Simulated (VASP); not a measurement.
# SbAs in VASP: relaxation of the atoms with PBE+D3(BJ)

Aim: the relaxation of the atoms of SbAs with PBE+D3(BJ).

All numbers are computed with VASP 6.6.1; they aren't measurements. Logs are shortened: lines on timing, memory, paths and dates and some standing lists are left out, and cuts for length are marked.

### Step 1. The cell of the first run

The cell holds a slab with vacuum, 4 atoms: a = 3.824 Å, b = 3.824 Å, c = 20.539 Å, α = 90.00°, β = 90.00°, γ = 120.00°.

### Step 2. Relaxation of the atoms, PBE+D3(BJ)

Contents of INCAR:

```
SYSTEM = SbAs
PREC = Accurate
ENCUT = 450
EDIFF = 1E-7
ISMEAR = -1
SIGMA = 0.05
LREAL = .False.
LASPH = .True.
NELM = 120
ALGO = Normal
ISIF = 2
LWAVE = .False.
LCHARG = .False.
LDIPOL = .True.
IDIPOL = 3
DIPOL = 0.5 0.5 0.375
GGA = PE
IVDW = 12
IBRION = 2
NSW = 40
EDIFFG = -0.003
GGA_COMPAT = .False.
NELMIN = 4
NELMDL = -8
```

Contents of KPOINTS:

```
regular mesh
0
Gamma
  9 9 1
  0 0 0
```

Contents of POSCAR:

```
SbAs
1.0
    3.8235945783      0.0000000000      0.0000000000
   -1.9117972892      3.3113300386      0.0000000000
    0.0000000000      0.0000000000     20.5390149934
Sb As
2 2
Selective dynamics
Direct
    0.3333333333      0.6666666667      0.2190952196  F F F
    1.3333333333      0.6666666667      0.4564455543  F F T
    0.6666666667      0.3333333333      0.2930897508  F F T
    1.6666666667      0.3333333333      0.5304058216  F F T
```

Potentials or basis: VASP PAW PBE potentials, release 64 (Sb, As).

On the command line:

```sh
$ cat potpaw_PBE.64/Sb/POTCAR potpaw_PBE.64/As/POTCAR > POTCAR
$ mpirun -np 1 vasp_std > vasp.out
```

OUTCAR:

```text
SYSTEM = SbAs
   PREC = Accurate
   ENCUT = 450
   EDIFF = 1E-7
   ISMEAR = -1
   LREAL = .False.
   LASPH = .True.
   NELM = 120
   ISIF = 2
   GGA = PE
   IVDW = 12
   IBRION = 2
   NSW = 40
   EDIFFG = -0.003
   NELMIN = 4
   NELMDL = -8
 IVDW          = 12

 ion  position               nearest neighbor table
   1  0.333  0.667  0.219-   3 2.68   3 2.68   3 2.68
   2  0.333  0.667  0.456-   4 2.68   4 2.68   4 2.68
   3  0.667  0.333  0.293-   1 2.68   1 2.68   1 2.68
   4  0.667  0.333  0.530-   2 2.68   2 2.68   2 2.68

  LATTYP: Found a hexagonal cell.
 ALAT       =     3.8235945783
 C/A-ratio  =     5.3716508309

  Lattice vectors:

 A1 = (   3.8235945783,   0.0000000000,   0.0000000000)
 A2 = (  -1.9117972892,   3.3113300386,   0.0000000000)
 A3 = (   0.0000000000,   0.0000000000,  20.5390149934)

Analysis of symmetry for initial positions (statically):
=====================================================================
 Subroutine PRICEL returns:
 Original cell was already a primitive cell.

 Routine SETGRP: Setting up the symmetry group for a
 hexagonal supercell.

 Subroutine GETGRP returns: Found  6 space group operations
 (whereof  6 operations were pure point group operations)
 out of a pool of 24 trial point group operations.

The static configuration has the point symmetry C_3v.

Analysis of symmetry for dynamics (positions and initial velocities):
=====================================================================
 Subroutine PRICEL returns:
 Original cell was already a primitive cell.

 Routine SETGRP: Setting up the symmetry group for a
 hexagonal supercell.

 Subroutine GETGRP returns: Found  6 space group operations
 (whereof  6 operations were pure point group operations)
 out of a pool of 24 trial point group operations.

The dynamic configuration has the point symmetry C_3v.

Analysis of constrained symmetry for selective dynamics:
=====================================================================
 Subroutine PRICEL returns:
 Original cell was already a primitive cell.

 Routine SETGRP: Setting up the symmetry group for a
 hexagonal supercell.

 Subroutine GETGRP returns: Found  6 space group operations
 (whereof  6 operations were pure point group operations)
 out of a pool of 24 trial point group operations.

The constrained configuration has the point symmetry C_3v.

 Subroutine INISYM returns: Found  6 space group operations
 (whereof  6 operations are pure point group operations),
 and found     1 'primitive' translations

----------------------------------------------------------------------------------------

                                     Primitive cell

  volume of cell :     260.0482

  direct lattice vectors                    reciprocal lattice vectors
     3.823594578  0.000000000  0.000000000     0.261534004  0.150996728  0.000000000
    -1.911797289  3.311330039  0.000000000     0.000000000  0.301993455  0.000000000
     0.000000000  0.000000000 20.539014993     0.000000000  0.000000000  0.048687827

  length of vectors
     3.823594578  3.823594578 20.539014993     0.301993455  0.301993455  0.048687827

  position of ions in fractional coordinates (direct lattice)
     0.333333333  0.666666667  0.219095220
     0.333333333  0.666666667  0.456445554
     0.666666667  0.333333333  0.293089751
     0.666666667  0.333333333  0.530405822

  ion indices of the primitive-cell ions
   primitive index   ion index
                 1           1
                 2           2
                 3           3
                 4           4

----------------------------------------------------------------------------------------

 KPOINTS: regular mesh

Automatic generation of k-mesh.
 Grid dimensions read from file:
 generate k-points for:    9    9    1

 Generating k-lattice:

  Cartesian coordinates                     Fractional coordinates (reciprocal lattice)
     0.029059334  0.016777414  0.000000000     0.111111111  0.000000000  0.000000000
     0.000000000  0.033554828  0.000000000     0.000000000  0.111111111  0.000000000
     0.000000000  0.000000000  0.048687827     0.000000000  0.000000000  1.000000000

  Length of vectors
     0.033554828  0.033554828  0.048687827

  Shift w.r.t. Gamma in fractional coordinates (k-lattice)
     0.000000000  0.000000000  0.000000000

 Subroutine IBZKPT returns following result:
 ===========================================

 Found     12 irreducible k-points:

 Following reciprocal coordinates:
            Coordinates               Weight
  0.000000  0.000000  0.000000      1.000000
  0.111111 -0.000000  0.000000      6.000000
  0.222222  0.000000  0.000000      6.000000
  0.333333  0.000000  0.000000      6.000000
  0.444444  0.000000  0.000000      6.000000
  0.111111  0.111111  0.000000      6.000000
  0.222222  0.111111  0.000000     12.000000
  0.333333  0.111111  0.000000     12.000000
  0.444444  0.111111  0.000000      6.000000
  0.222222  0.222222  0.000000      6.000000
  0.333333  0.222222  0.000000     12.000000
  0.333333  0.333333  0.000000      2.000000
   k-points           NKPTS =     12   k-points in BZ     NKDIM =     12   number of bands    NBANDS=     14
   number of dos      NEDOS =    301   number of ions     NIONS =      4
   total plane-waves  NPLWV = 112896
   dimension x,y,z NGX =    28 NGY =   28 NGZ =  144
   dimension x,y,z NGXF=    56 NGYF=   56 NGZF=  288
   ions per type =               2   2
   NGX,Y,Z   is equivalent  to a cutoff of  12.17, 12.17, 11.66 a.u.
   NGXF,Y,Z  is equivalent  to a cutoff of  24.35, 24.35, 23.31 a.u.
 SYSTEM =  SbAs
   PREC   = accura    normal or accurate (medium, high low for compatibility)
   ISTART =      0    job   : 0-new  1-cont  2-samecut
   ICHARG =      2    charge: 1-file 2-atom 10-const
   ISPIN  =      1    spin polarized calculation?
   LNONCOLLINEAR =      F non collinear calculations
   LSORBIT =      F    spin-orbit coupling
   LASPH  =      T    aspherical Exc in radial PAW
   ENCUT  =  450.0 eV  33.07 Ry    5.75 a.u.   6.61  6.61 35.53*2*pi/ulx,y,z
   NELM   =    120;   NELMIN=  4; NELMDL= -8     # of ELM steps
   EDIFF  = 0.1E-06   stopping-criterion for ELM
   LREAL  =      F    real-space projection
   EDIFFG = -.3E-02   stopping-criterion for IOM
   NSW    =     40    number of steps for IOM
   IBRION =      2    ionic relax: 0-MD 1-quasi-New 2-CG
   NFREE  =      1    steps in history (QN), initial steepest desc. (CG)
   ISIF   =      2    stress and relaxation
   ISYM   =      2    0-nonsym 1-usesym 2-fastsym
   POTIM  = 0.5000    time-step for ionic-motion
   TEBEG  =    0.0;   TEEND  =   0.0 temperature during run
   PSTRESS=    0.0 pullay stress
   NELECT =      20.0000    total number of electrons
   NUPDOWN=      -1.0000    fix difference up-down
   EMIN   =  10.00;   EMAX   =-10.00  energy-range for DOS
   EFERMI =   0.00;   METHOD = LEGACY
   ISMEAR =    -1;   SIGMA  =   0.05  broadening in eV -4-tet -1-fermi 0-gaus
   EFERMI_NEDOS =   21; number of points for ismear=-14 and -15
   IALGO  =     38    algorithm
   IMIX   =      4    mixing-type and parameters
     AMIX     =   0.40;   BMIX     =  1.00
     AMIX_MAG =   1.60;   BMIX_MAG =  1.00
  volume/ion in A,a.u.               =      65.01       438.72
  Fermi-wavevector in a.u.,A,eV,Ry     =   0.696199  1.315626  6.594653  0.484693
  Thomas-Fermi vector in A             =   1.779183
   LORBIT       =      0    0 simple, 1 ext, 2 COOP (PROOUT), +10 PAW based schemes
   GGA     = PE    functional components
   LHFCALC =     F    Hartree Fock is set to
   AEXX    =    0.0000 exact exchange contribution
   IVDW    =    12    specifies the selected vdW correction
   LEPSILON=     F    determine dielectric tensor
   LRPA    =     F    only Hartree local field effects (RPA)
 conjugate gradient relaxation of ions
 non-spin polarized calculation
  energy-cutoff  :      450.00
  volume of cell :      260.05
 maximum number of plane-waves:      5711
 NGX is ok and might be reduce to    28
   NGX = 13   NGY = 13   NGZ = 71

--------------------------------------- Ionic step        1  -------------------------------------------

 number of electron      19.9999998 magnetization

 Free energy of the ion-electron system (eV)
  ---------------------------------------------------
  ext. energy  EPLUGINS =         0.00000000
  ---------------------------------------------------
  free energy    TOTEN  =       -17.43102884 eV

  energy without entropy =      -17.43099263  energy(sigma->0) =      -17.43101074

------------------------ aborting loop because EDIFF is reached ----------------------------------------

 Edisp (eV)   -1.16325

 E8    (eV) :    -0.5364

  FORCE on cell =-STRESS in cart. coord.  units (eV):
  Direction    XX          YY          ZZ          XY          YZ          ZX
  --------------------------------------------------------------------------------------
  -------------------------------------------------------------------------------------
  Total       0.13982     0.13982    -0.23174    -0.00000    -0.00000    -0.00000
  in kB       0.86142     0.86142    -1.42778    -0.00000    -0.00000    -0.00000
  external pressure =        0.10 kB  Pullay stress =        0.00 kB
[... 103 lines left out ...]
  FREE ENERGIE OF THE ION-ELECTRON SYSTEM (eV)
  ---------------------------------------------------
  free  energy   TOTEN  =       -18.5966015531 eV

  energy  without entropy=      -18.5965644501  energy(sigma->0) =      -18.59658300

[... ionic steps 4 to 19 ...]

--------------------------------------- Ionic step       20  -------------------------------------------

 number of electron      19.9999996 magnetization

------------------------ aborting loop because EDIFF is reached ----------------------------------------

 Edisp (eV)   -1.22417

 E8    (eV) :    -0.5658
[... 73 lines left out ...]
  energy  without entropy=      -18.6226457616  energy(sigma->0) =      -18.62304099

--------------------------------------- Ionic step       22  -------------------------------------------

 number of electron      19.9999996 magnetization

 dipolmoment           0.000000      0.000000      0.039254 electrons x Angstroem

 Free energy of the ion-electron system (eV)
  ---------------------------------------------------
  ext. energy  EPLUGINS =         0.00000000
  ---------------------------------------------------
  free energy    TOTEN  =       -17.39917455 eV

  energy without entropy =      -17.39838050  energy(sigma->0) =      -17.39877753

 E-fermi :  -0.0907     XC(G=0):  -4.6130

 val. band max:       -0.3261202898   @ k =   0.1111  -0.0000   0.0000
 cond. band min:       0.1025023399   @ k =   0.3333   0.3333   0.0000
 fundamental gap:      0.4286226298
 Fermi energy:        -0.0906803085

 k-point     1 :       0.0000    0.0000    0.0000
  band No.  band energies     occupation
      1     -13.4943      2.00000
      2     -13.1617      2.00000
      3      -8.2364      2.00000
      4      -7.1637      2.00000
      5      -2.2623      2.00000
      6      -0.9690      2.00000
      7      -0.9690      2.00000
      8      -0.6633      1.99998
      9      -0.6633      1.99998
     10      -0.5599      1.99983
     11       0.8650      0.00000
     12       1.8650      0.00000
     13       2.3741      0.00000
     14       2.3741      0.00000
[... 172 lines left out ...]
  band No.  band energies     occupation
      1     -10.9123      2.00000
      2     -10.5944      2.00000
      3      -9.4555      2.00000
      4      -9.1945      2.00000
      5      -5.0030      2.00000
      6      -4.6263      2.00000
      7      -3.5698      2.00000
      8      -3.1979      2.00000
      9      -2.4829      2.00000
     10      -2.0575      2.00000
     11       0.1025      0.04112
     12       1.3842      0.00000
     13       2.1290      0.00000
     14       2.9396      0.00000

------------------------ aborting loop because EDIFF is reached ----------------------------------------

 vacuum level on the upper side and lower side of the slab       (xc-potential included)         0.261        -0.336

 Edisp (eV)   -1.22426

 E8    (eV) :    -0.5658

  FORCE on cell =-STRESS in cart. coord.  units (eV):
  Direction    XX          YY          ZZ          XY          YZ          ZX
  --------------------------------------------------------------------------------------
  -------------------------------------------------------------------------------------
  Total       0.22749     0.22749    -0.03550    -0.00000     0.00000     0.00000
  in kB       1.40158     1.40158    -0.21875    -0.00000     0.00000     0.00000
  external pressure =        0.86 kB  Pullay stress =        0.00 kB
[... 19 lines left out ...]
  FREE ENERGIE OF THE ION-ELECTRON SYSTEM (eV)
  ---------------------------------------------------
  free  energy   TOTEN  =       -18.6234365177 eV

  energy  without entropy=      -18.6226424745  energy(sigma->0) =      -18.62303950

 reached required accuracy - stopping structural energy minimisation

 vacuum level on the upper side and lower side of the slab         4.547         3.922
```

It took 23 min on 1 thread of AMD EPYC 7R13, shared host; peak memory 0.36 GiB.

Results:

* Free energy: -18.6234 eV
* Energy gained by relaxing: 7.3 meV/atom
* Ionic steps: 22
* Band gap on the k mesh: 0.43 eV (least direct gap 1.42 eV)
* Dispersion energy per atom: -0.306 eV

Step by step:
```
step  energy change (eV)  largest force on free atoms (eV/Å)  pressure (GPa)
   1              0.0000                              0.1823            0.01
   2             -0.0021                              0.0847           -0.11
   3             -0.0023                              0.1249           -0.17
   4             -0.0030                              0.0887           -0.18
   5             -0.0034                              0.0914           -0.19
   6             -0.0040                              0.0896           -0.18
   7             -0.0060                              0.1000           -0.17
   8             -0.0097                              0.1267           -0.13
   9             -0.0160                              0.1779           -0.05
  10             -0.0240                              0.2703            0.12
  11             -0.0252                              0.2238            0.11
  12             -0.0278                              0.0851            0.06
  13             -0.0273                              0.1958           -0.03
  14             -0.0285                              0.0573            0.02
  15             -0.0286                              0.0568            0.03
  16             -0.0288                              0.0549            0.04
  17             -0.0290                              0.0511            0.07
  18             -0.0292                              0.0112            0.10
  19             -0.0292                              0.0090            0.09
  20             -0.0292                              0.0092            0.09
  21             -0.0292                              0.0037            0.09
  22             -0.0292                              0.0015            0.09
```

Final structure:
```cif
data_structure
_symmetry_space_group_name_H-M 'P 1'
_symmetry_Int_Tables_number 1
_cell_length_a 3.8236
_cell_length_b 3.8236
_cell_length_c 20.5390
_cell_angle_alpha 90.000
_cell_angle_beta 90.000
_cell_angle_gamma 120.000
_cell_volume 260.05
loop_
_atom_site_label
_atom_site_type_symbol
_atom_site_fract_x
_atom_site_fract_y
_atom_site_fract_z
_atom_site_occupancy
Sb1 Sb 0.33333 0.66667 0.21910 1
Sb2 Sb 0.33333 0.66667 0.43795 1
As1 As 0.66667 0.33333 0.29366 1
As2 As 0.66667 0.33333 0.51229 1
```

Caveat: semilocal functionals underestimate gaps, and a narrow one can read as zero; spin-orbit coupling is left out, which moves the levels of the heavy elements.
